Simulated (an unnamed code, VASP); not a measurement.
# HfO2: VASP beside the unnamed code, part 2 of 2

One calculation is typed for both programs; each brings its own data sets. How far apart do they land? The cell is taken from a series of runs on this material, whose earlier steps may have relaxed, scaled, displaced or heated it; both programs get it as it stands.

VASP 6.6.1 and the unnamed code.

So far: The structure; the unnamed code: dielectric response, PBE.

**3. VASP: dielectric response, PBE**

Level of this step: PBE; plane waves and PAW (Hf_pv, O) (VASP).

The same cell, functional and mesh now go to VASP, with its own data sets.

Lines of VASP's logs that name or quote its potential files are left out.

Input file INCAR:

```
SYSTEM = HfO2
PREC = Accurate
ENCUT = 520
EDIFF = 1E-08
NELM = 120
ISMEAR = 0
SIGMA = 0.01
LREAL = .FALSE.
ALGO = Normal
GGA = PE
NBANDS = 28
LASPH = .TRUE.
LORBIT = 11
LWAVE = .FALSE.
LCHARG = .FALSE.
ISIF = 2
LEPSILON = .TRUE.
GGA_COMPAT = .FALSE.
EFERMI = MIDGAP
KPAR = 2
```

Input file POSCAR:

```
HfO2
1.0
    3.5580193300      0.0000000000      0.0000000000
    0.0000000000      3.5580193300      0.0000000000
    0.0000000000      0.0000000000      5.1718612100
Hf O
2 4
Direct
    0.5000000000      0.5000000000      0.5000000000
    0.0000000000      0.0000000000      0.0000000000
    0.0000000000      0.5000000000      0.6972078800
    0.5000000000      0.0000000000      0.8027921200
    0.5000000000      0.0000000000      0.3027921200
    0.0000000000      0.5000000000      0.1972078800
```

Input file KPOINTS:

```
Automatic mesh
0
Gamma
6 6 4
0 0 0
```

Potentials, in the order of the species: Hf_pv and O (PBE family, release 64).

Run with:

```
> mpirun -np 2 vasp_std
```

Numbers of over 12 decimals in the logs are rounded to 6 here.

Output:

```text
[banner, memory and clock lines left out]
running    2 mpi-ranks, on    1 nodes
 distrk:  each k-point on    1 cores,    2 groups
 distr:  one band on    1 cores,    1 groups

 POSCAR found type information on POSCAR HfO
 POSCAR found :  2 types and       6 ions
 LDA part: xc-table for (Slater+PW92), standard interpolation
 POSCAR, INCAR and KPOINTS ok, starting setup
 FFT: planning ... GRIDC
 FFT: planning ... GRID_SOFT
 FFT: planning ... GRID
 WAVECAR not read
 entering main loop
       N       E                     dE             d eps       ncg     rms          rms(c)
DAV:   1     0.252612432896E+03    0.25261E+03   -0.25331E+04  1680   0.157E+03
DAV:   2    -0.584828808730E+02   -0.31110E+03   -0.30397E+03  2160   0.379E+02
DAV:   3    -0.716081262203E+02   -0.13125E+02   -0.13089E+02  2004   0.729E+01
DAV:   4    -0.717349309718E+02   -0.12680E+00   -0.12672E+00  2220   0.792E+00
DAV:   5    -0.717359487369E+02   -0.10178E-02   -0.10176E-02  2128   0.669E-01    0.748E+01
DAV:   6    -0.608251872652E+02    0.10911E+02   -0.58290E+01  1904   0.422E+01    0.623E+01
DAV:   7    -0.606914216240E+02    0.13377E+00   -0.23718E+00  2076   0.105E+01    0.364E+01
DAV:   8    -0.606827602120E+02    0.86614E-02   -0.22845E-01  2024   0.394E+00    0.668E+00
DAV:   9    -0.606659785703E+02    0.16782E-01   -0.74818E-02  1896   0.182E+00    0.258E+00
DAV:  10    -0.606653630948E+02    0.61548E-03   -0.74665E-03  2096   0.578E-01    0.796E-02
DAV:  11    -0.606654260417E+02   -0.62947E-04   -0.47107E-04  2064   0.145E-01    0.146E-01
DAV:  12    -0.606654553092E+02   -0.29267E-04   -0.55681E-05  2104   0.452E-02    0.137E-01
DAV:  13    -0.606654575570E+02   -0.22478E-05   -0.34472E-06  1972   0.129E-02    0.233E-03
DAV:  14    -0.606654579852E+02   -0.42819E-06   -0.36652E-07  2092   0.377E-03    0.123E-02
DAV:  15    -0.606654578101E+02    0.17506E-06   -0.16333E-07  2132   0.236E-03    0.739E-04
DAV:  16    -0.606654578362E+02   -0.26097E-07   -0.54700E-09  1224   0.516E-04    0.250E-04
DAV:  17    -0.606654578444E+02   -0.81500E-08   -0.98030E-10  1108   0.205E-04
   1 F= -.60665458E+02 E0= -.60665458E+02  d E =0.000000E+00
 Linear response reoptimize wavefunctions to high precision
DAV:   1    -0.606654578407E+02    0.36871E-08   -0.14185E-10  1104   0.861E-05
DAV:   2    -0.606654578408E+02   -0.10095E-09   -0.17696E-11  1068   0.297E-05
DAV:   3    -0.606654578408E+02    0.20918E-10   -0.55342E-12  1044   0.130E-05
 Linear response G [H, r] |phi>, progress :
  Direction:   1
       N       E                     dE             d eps       ncg     rms
RMM:   1    -0.185652764386E+03   -0.18565E+03    0.13634E+03  2454   0.232E+02
RMM:   2    -0.179166412709E+03    0.64864E+01   -0.68450E+01  2700   0.402E+01
RMM:   3    -0.179832006914E+03   -0.66559E+00   -0.53326E+00  3186   0.692E+00
RMM:   4    -0.179838163680E+03   -0.61568E-02   -0.28390E-01  3400   0.146E+00
RMM:   5    -0.179837220072E+03    0.94361E-03   -0.19651E-02  3307   0.348E-01
RMM:   6    -0.179837351632E+03   -0.13156E-03   -0.17519E-03  3410   0.866E-02
RMM:   7    -0.179837357827E+03   -0.61952E-05   -0.23843E-04  3379   0.270E-02
RMM:   8    -0.179837362217E+03   -0.43896E-05   -0.10666E-06  3306   0.107E-02
RMM:   9    -0.179837362823E+03   -0.60555E-06   -0.70381E-05  3029   0.696E-03
RMM:  10    -0.179837361327E+03    0.14960E-05    0.68598E-05  2969   0.587E-03
RMM:  11    -0.179837365334E+03   -0.40073E-05   -0.18954E-04  2765   0.562E-03
RMM:  12    -0.179837360905E+03    0.44290E-05   -0.29236E-04  2499   0.552E-03
RMM:  13    -0.179837361734E+03   -0.82881E-06   -0.39840E-04  2424   0.550E-03
 Linear response G [H, r] |phi>, progress :
  Direction:   2
       N       E                     dE             d eps       ncg     rms
RMM:   1    -0.182486370539E+03   -0.18249E+03    0.15778E+03  2461   0.237E+02
RMM:   2    -0.175092352237E+03    0.73940E+01   -0.80827E+01  2706   0.428E+01
RMM:   3    -0.175897213127E+03   -0.80486E+00   -0.60146E+00  3197   0.774E+00
RMM:   4    -0.175912883372E+03   -0.15670E-01   -0.32519E-01  3398   0.164E+00
RMM:   5    -0.175911518361E+03    0.13650E-02   -0.22445E-02  3301   0.399E-01
RMM:   6    -0.175911791220E+03   -0.27286E-03   -0.34725E-03  3412   0.101E-01
RMM:   7    -0.175911635218E+03    0.15600E-03    0.13660E-02  3368   0.304E-02
RMM:   8    -0.175911629140E+03    0.60780E-05   -0.20201E-03  3297   0.116E-02
RMM:   9    -0.175911671016E+03   -0.41876E-04    0.10812E-03  3104   0.761E-03
RMM:  10    -0.175911661361E+03    0.96552E-05    0.32226E-04  2933   0.644E-03
RMM:  11    -0.175911670182E+03   -0.88216E-05   -0.14835E-05  2773   0.613E-03
RMM:  12    -0.175911665728E+03    0.44540E-05   -0.25633E-04  2539   0.604E-03
RMM:  13    -0.175911665635E+03    0.92995E-07    0.65471E-05  2383   0.599E-03
 Linear response G [H, r] |phi>, progress :
  Direction:   3
       N       E                     dE             d eps       ncg     rms
RMM:   1    -0.184322796749E+03   -0.18432E+03    0.12633E+03  2629   0.224E+02
RMM:   2    -0.178286601999E+03    0.60362E+01   -0.61272E+01  2724   0.380E+01
RMM:   3    -0.178971378195E+03   -0.68478E+00   -0.43560E+00  3145   0.656E+00
RMM:   4    -0.178994705954E+03   -0.23328E-01   -0.28426E-01  3251   0.142E+00
RMM:   5    -0.178993627993E+03    0.10780E-02   -0.19299E-02  3225   0.331E-01
[...]
dielectric tensor                  component  2 :    -0.103     5.338     0.052
 Linear response to external field (no local field effect), progress :
  Direction:   3
       N       E                     dE             d eps       ncg     rms          rms(c)
RMM:   1    -0.680262375565E+00   -0.68026E+00   -0.25976E+00  3240   0.462E+00
RMM:   2    -0.695249061512E+00   -0.14987E-01   -0.25625E-02  2831   0.805E-01
RMM:   3    -0.695740174701E+00   -0.49111E-03   -0.99821E-04  2785   0.936E-02
RMM:   4    -0.695773368039E+00   -0.33193E-04   -0.47273E-05  2930   0.192E-02
RMM:   5    -0.695775281171E+00   -0.19131E-05   -0.47780E-06  2812   0.437E-03
RMM:   6    -0.695775500938E+00   -0.21977E-06   -0.50013E-07  2561   0.125E-03
RMM:   7    -0.695775521064E+00   -0.20126E-07   -0.27589E-07  2057   0.548E-04
RMM:   8    -0.695775523299E+00   -0.22353E-08   -0.23991E-07  1718   0.371E-04
RMM:   9    -0.695775523018E+00    0.28131E-09   -0.22904E-07  1562   0.332E-04
RMM:  10    -0.695775525520E+00   -0.25019E-08   -0.35852E-07  1494   0.324E-04
RMM:  11    -0.695775527080E+00   -0.15599E-08   -0.62984E-07  1461   0.324E-04
RMM:  12    -0.695775526839E+00    0.24007E-09    0.31361E-07  1421   0.323E-04
 change of polarisation eV/A/(eV/A) component  3 :    -0.026     0.019     1.392
 dielectric tensor                  component  3 :    -0.072     0.052     4.846
 Linear response to external field, progress :
  Direction:   1
       N       E                     dE             d eps       ncg     rms          rms(c)
RMM:   1    -0.764556968255E+00   -0.76456E+00   -0.30968E+00  5232   0.472E+00
RMM:   2    -0.780955698456E+00   -0.16399E-01   -0.28152E-02  4613   0.822E-01    0.249E+00
RMM:   3    -0.770559552034E+00    0.10396E-01   -0.16918E-02  4414   0.796E-01    0.133E+00
RMM:   4    -0.797439608225E+00   -0.26880E-01   -0.17813E-02  4596   0.844E-01    0.313E-01
RMM:   5    -0.804880637043E+00   -0.74410E-02   -0.70091E-04  4443   0.171E-01    0.139E-01
RMM:   6    -0.809584416953E+00   -0.47038E-02   -0.71739E-05  4634   0.636E-02    0.416E-02
RMM:   7    -0.809480883028E+00    0.10353E-03   -0.76219E-06  4456   0.141E-02    0.159E-02
RMM:   8    -0.809672083752E+00   -0.19120E-03   -0.11473E-06  4611   0.648E-03    0.430E-03
RMM:   9    -0.809639787502E+00    0.32296E-04   -0.82190E-07  4415   0.259E-03    0.126E-03
RMM:  10    -0.809646325186E+00   -0.65377E-05   -0.68692E-07  4904   0.812E-04    0.980E-04
RMM:  11    -0.809651558191E+00   -0.52330E-05   -0.14430E-06  4301   0.513E-04    0.614E-04
RMM:  12    -0.809651965097E+00   -0.40691E-06   -0.53653E-07  3683   0.377E-04    0.122E-04
RMM:  13    -0.809651966494E+00   -0.13972E-08   -0.65509E-07  2543   0.340E-04    0.472E-05
RMM:  14    -0.809651887393E+00    0.79101E-07   -0.46953E-07  2320   0.340E-04    0.151E-05
RMM:  15    -0.809651888593E+00   -0.12000E-08   -0.59014E-07  2077   0.336E-04    0.597E-06
 change of polarisation eV/A/(eV/A) component  1 :     1.516    -0.028    -0.025
 dielectric tensor                  component  1 :     5.191    -0.078    -0.068
 Linear response to external field, progress :
  Direction:   2
       N       E                     dE             d eps       ncg     rms          rms(c)
RMM:   1    -0.764556796145E+00   -0.76456E+00   -0.30968E+00  5232   0.472E+00
RMM:   2    -0.780955712121E+00   -0.16399E-01   -0.28184E-02  4611   0.822E-01    0.249E+00
RMM:   3    -0.770559150155E+00    0.10397E-01   -0.16911E-02  4411   0.796E-01    0.133E+00
RMM:   4    -0.797437017331E+00   -0.26878E-01   -0.17790E-02  4596   0.844E-01    0.313E-01
RMM:   5    -0.804878882517E+00   -0.74419E-02   -0.70177E-04  4443   0.171E-01    0.139E-01
RMM:   6    -0.809584552266E+00   -0.47057E-02   -0.70230E-05  4638   0.636E-02    0.416E-02
RMM:   7    -0.809480683335E+00    0.10387E-03   -0.66282E-06  4455   0.141E-02    0.159E-02
RMM:   8    -0.809672045976E+00   -0.19136E-03   -0.49342E-07  4612   0.648E-03    0.430E-03
RMM:   9    -0.809639673435E+00    0.32373E-04    0.95019E-09  4409   0.260E-03    0.126E-03
RMM:  10    -0.809646077583E+00   -0.64041E-05    0.70745E-08  4894   0.814E-04    0.996E-04
RMM:  11    -0.809651399951E+00   -0.53224E-05   -0.61705E-07  4301   0.520E-04    0.658E-04
RMM:  12    -0.809651833591E+00   -0.43364E-06    0.32626E-07  3716   0.384E-04    0.135E-04
RMM:  13    -0.809651834859E+00   -0.12680E-08    0.13946E-07  2560   0.344E-04    0.539E-05
RMM:  14    -0.809651764560E+00    0.70299E-07    0.11971E-07  2381   0.344E-04    0.180E-05
RMM:  15    -0.809651763198E+00    0.13619E-08    0.10909E-07  2089   0.340E-04    0.649E-06
 change of polarisation eV/A/(eV/A) component  2 :    -0.028     1.516    -0.004
 dielectric tensor                  component  2 :    -0.078     5.191    -0.010
 Linear response to external field, progress :
  Direction:   3
       N       E                     dE             d eps       ncg     rms          rms(c)
RMM:   1    -0.680262375565E+00   -0.68026E+00   -0.25976E+00  3240   0.462E+00
RMM:   2    -0.695249566055E+00   -0.14987E-01   -0.25632E-02  2831   0.805E-01    0.242E+00
RMM:   3    -0.678277733077E+00    0.16972E-01   -0.69438E-02  2716   0.136E+00    0.138E+00
RMM:   4    -0.691792891096E+00   -0.13515E-01   -0.13064E-02  2858   0.696E-01    0.525E-01
RMM:   5    -0.706291967488E+00   -0.14499E-01   -0.18906E-03  2883   0.258E-01    0.209E-01
RMM:   6    -0.712778341193E+00   -0.64864E-02   -0.46569E-04  2709   0.125E-01    0.501E-02
RMM:   7    -0.713891533630E+00   -0.11132E-02   -0.14417E-04  2833   0.531E-02    0.208E-02
RMM:   8    -0.713712537662E+00    0.17900E-03    0.51194E-06  2858   0.155E-02    0.589E-03
RMM:   9    -0.713724417048E+00   -0.11879E-04    0.41542E-06  2930   0.329E-03    0.191E-03
RMM:  10    -0.713761274655E+00   -0.36858E-04    0.25784E-06  2967   0.148E-03    0.722E-04
RMM:  11    -0.713747391728E+00    0.13883E-04    0.33559E-06  2840   0.718E-04    0.386E-04
RMM:  12    -0.713748844089E+00   -0.14524E-05    0.38780E-06  2625   0.402E-04    0.131E-04
RMM:  13    -0.713747970001E+00    0.87409E-06    0.21756E-06  1909   0.338E-04    0.630E-05
RMM:  14    -0.713747969934E+00    0.66836E-10    0.46950E-06  1810   0.333E-04    0.182E-05
RMM:  15    -0.713747932900E+00    0.37034E-07    0.20856E-06  1496   0.326E-04    0.518E-06
 change of polarisation eV/A/(eV/A) component  3 :    -0.026     0.019     1.334
 dielectric tensor                  component  3 :    -0.073     0.052     4.687
 Born effective charges drift removed
```

Parts of OUTCAR (step 3):

```text
ion  position               nearest neighbor table
   1  0.500  0.500  0.500-   3 2.05   5 2.05   5 2.05   3 2.05   4 2.37   4 2.37   6 2.37   6 2.37
                             2 3.61   2 3.61   2 3.61   2 3.61   2 3.61   2 3.61   2 3.61   2 3.61
   2  0.000  0.000  0.000-   4 2.05   6 2.05   6 2.05   4 2.05   3 2.37   5 2.37   3 2.37   5 2.37
                             1 3.61   1 3.61   1 3.61   1 3.61   1 3.61   1 3.61   1 3.61   1 3.61
   3  0.000  0.500  0.697-   1 2.05   1 2.05   2 2.37   2 2.37
   4  0.500  0.000  0.803-   2 2.05   2 2.05   1 2.37   1 2.37
   5  0.500  0.000  0.303-   1 2.05   1 2.05   2 2.37   2 2.37
   6  0.000  0.500  0.197-   2 2.05   2 2.05   1 2.37   1 2.37

  LATTYP: Found a simple tetragonal cell.
 ALAT       =     3.5580193300
 C/A-ratio  =     1.4535787275

 Subroutine GETGRP returns: Found 16 space group operations
 (whereof  8 operations were pure point group operations)

The static configuration has the point symmetry D_2d.
 The point group associated with its full space group is D_4h.

 Found     30 irreducible k-points:

   k-points           NKPTS =     30   k-points in BZ     NKDIM =     30   number of bands    NBANDS=     28

   dimension x,y,z NGX =    28 NGY =   28 NGZ =   40
   dimension x,y,z NGXF=    56 NGYF=   56 NGZF=   80

   ENCUT  =  520.0 eV  38.22 Ry    6.18 a.u.   6.62  6.62  9.62*2*pi/ulx,y,z

   NELECT =      44.0000    total number of electrons

 k-points in reciprocal lattice and weights: Automatic mesh
   0.00000000  0.00000000  0.00000000       0.007
   0.16666667  0.00000000  0.00000000       0.028
   0.33333333  0.00000000  0.00000000       0.028
   0.50000000  0.00000000  0.00000000       0.014
   0.16666667  0.16666667  0.00000000       0.028
   0.33333333  0.16666667  0.00000000       0.056
   0.50000000  0.16666667  0.00000000       0.028
   0.33333333  0.33333333  0.00000000       0.028
   0.50000000  0.33333333  0.00000000       0.028
[...]
0.50000000  0.33333333  0.50000000       0.028
   0.50000000  0.50000000  0.50000000       0.007

 average (electrostatic) potential at core
       1 -37.2107       2 -37.2107       3 -69.7948       4 -69.7948       5 -69.7948
       6 -69.7948

  Total        2.7763220      2.7763220      2.4512434      0.0000000      0.0000000      0.0000000
  in kB       67.9386563     67.9386563     59.9837409      0.0000000      0.0000000      0.0000000
  external PRESSURE =      65.2870178 kB  Pullay stress =       0.0000000 kB

  energy-cutoff  :      520.00
  volume of cell :       65.47
      direct lattice vectors                 reciprocal lattice vectors
     3.558019330  0.000000000  0.000000000     0.281055247  0.000000000  0.000000000
     0.000000000  3.558019330  0.000000000     0.000000000  0.281055247  0.000000000
     0.000000000  0.000000000  5.171861210     0.000000000  0.000000000  0.193353990

 POSITION                                       TOTAL-FORCE (eV/Angst)
 -----------------------------------------------------------------------------------
      1.77901      1.77901      2.58593         0.000000      0.000000      0.000000
      0.00000      0.00000      0.00000         0.000000      0.000000      0.000000
      0.00000      1.77901      3.60586         0.000000      0.000000      0.099079
      1.77901      0.00000      4.15193        -0.000000      0.000000     -0.099079
      1.77901      0.00000      1.56600        -0.000000      0.000000     -0.099079
      0.00000      1.77901      1.01993         0.000000      0.000000      0.099079
 -----------------------------------------------------------------------------------
    total drift:                                0.000000      0.000000      0.000000

 MACROSCOPIC STATIC DIELECTRIC TENSOR (including local field effects in DFT)
 ------------------------------------------------------
           5.190993     0.000000     0.000000
           0.000000     5.190993     0.000000
          -0.000000     0.000000     4.686736
 ------------------------------------------------------

 PIEZOELECTRIC TENSOR (including local field effects)  for field in x, y, z        (C/m^2)
          XX          YY          ZZ          XY          YZ          ZX
  --------------------------------------------------------------------------------
  x     0.00000     0.00000     0.00000     0.00000     0.00000     0.00000
  y    -0.00000     0.00000     0.00000     0.00000     0.00000     0.00000
  z     0.00000     0.00000     0.00000     0.00000     0.00000     0.00000

 BORN EFFECTIVE CHARGES (including local field effects) (in |e|, cummulative output)
 ---------------------------------------------------------------------------------
 ion    1
    1     5.51484     0.00000     0.00000
    2     0.00000     5.51484     0.00000
    3     0.00000     0.00000     4.78833
 ion    2
    1     5.51484     0.00000     0.00000
    2     0.00000     5.51484     0.00000
    3     0.00000     0.00000     4.78833
 ion    3
    1    -3.44477     0.00000     0.00000
    2     0.00000    -2.07007     0.00000
    3     0.00000     0.00000    -2.39417
 ion    4
    1    -3.44477     0.00000     0.00000
    2     0.00000    -2.07007     0.00000
    3     0.00000     0.00000    -2.39417
 ion    5
    1    -2.07007     0.00000     0.00000
    2     0.00000    -3.44477     0.00000
    3     0.00000     0.00000    -2.39417
 ion    6
    1    -2.07007     0.00000     0.00000
    2     0.00000    -3.44477     0.00000
    3     0.00000     0.00000    -2.39417
```

The gap is read on the k-mesh alone, so it is an upper bound where the band edges lie off the mesh. Energies printed during the response cycles are not total energies of the cell. Harder data sets than Hf_pv exist (the GW ones), and pressures, volumes and forces can shift noticeably with them.

**4. Side by side**

Known differences besides the potentials themselves: fixed occupations in the unnamed code, narrow Gaussian smearing in VASP; VASP's response is taken on the typed mesh, the unnamed code refines its own for the field response alone; the data sets hold 76 valence electrons in the unnamed code (on its PAW soft_1 files) and 44 in VASP; the cutoff is 420 eV in the unnamed code and 520 eV in VASP. Total energies have different zeros and are not compared.

The two programs side by side:

| quantity | unnamed code | VASP | difference |
| --- | --- | --- | --- |
| ε∞ xx | 5.24 | 5.19 | +1.03 % |
| ε∞ yy | 5.24 | 5.19 | +1.03 % |
| ε∞ zz | 4.73 | 4.69 | +0.88 % |
| Born charge of Hf1 (mean of the diagonal) (e) | 5.30 | 5.27 | +0.03 |
| Born charge of O3 (mean of the diagonal) (e) | -2.65 | -2.64 | -0.02 |

**5. Summary of results**

* difference in ε∞ xx (dielectric response, PBE): 1.0 %

What this shows: The difference in ε∞ xx is 1.0 % (dielectric response, PBE), within the 5 % picked in this series as the mark of a large difference. The data sets hold unlike numbers of valence electrons (76 in the unnamed code and 44 in VASP), so part of the differences may come from the potentials. How closely two codes agree says nothing of how well the functional describes the real material.

[Lines on the potential files, build, host, timing and source positions are cut from VASP's logs without a mark.]

[Logs are printed without paths, hosts, clocks, repeated set-up lines and the standing remarks that a program may print on its own settings, such as how far it seeks lower states.]

[Hosts, paths, dates, database ids (printed as entryN), source tags and the programs' standing remarks are cut or masked in the printed files.]

[VASP runs that did not converge can be left out without a line of their own.]
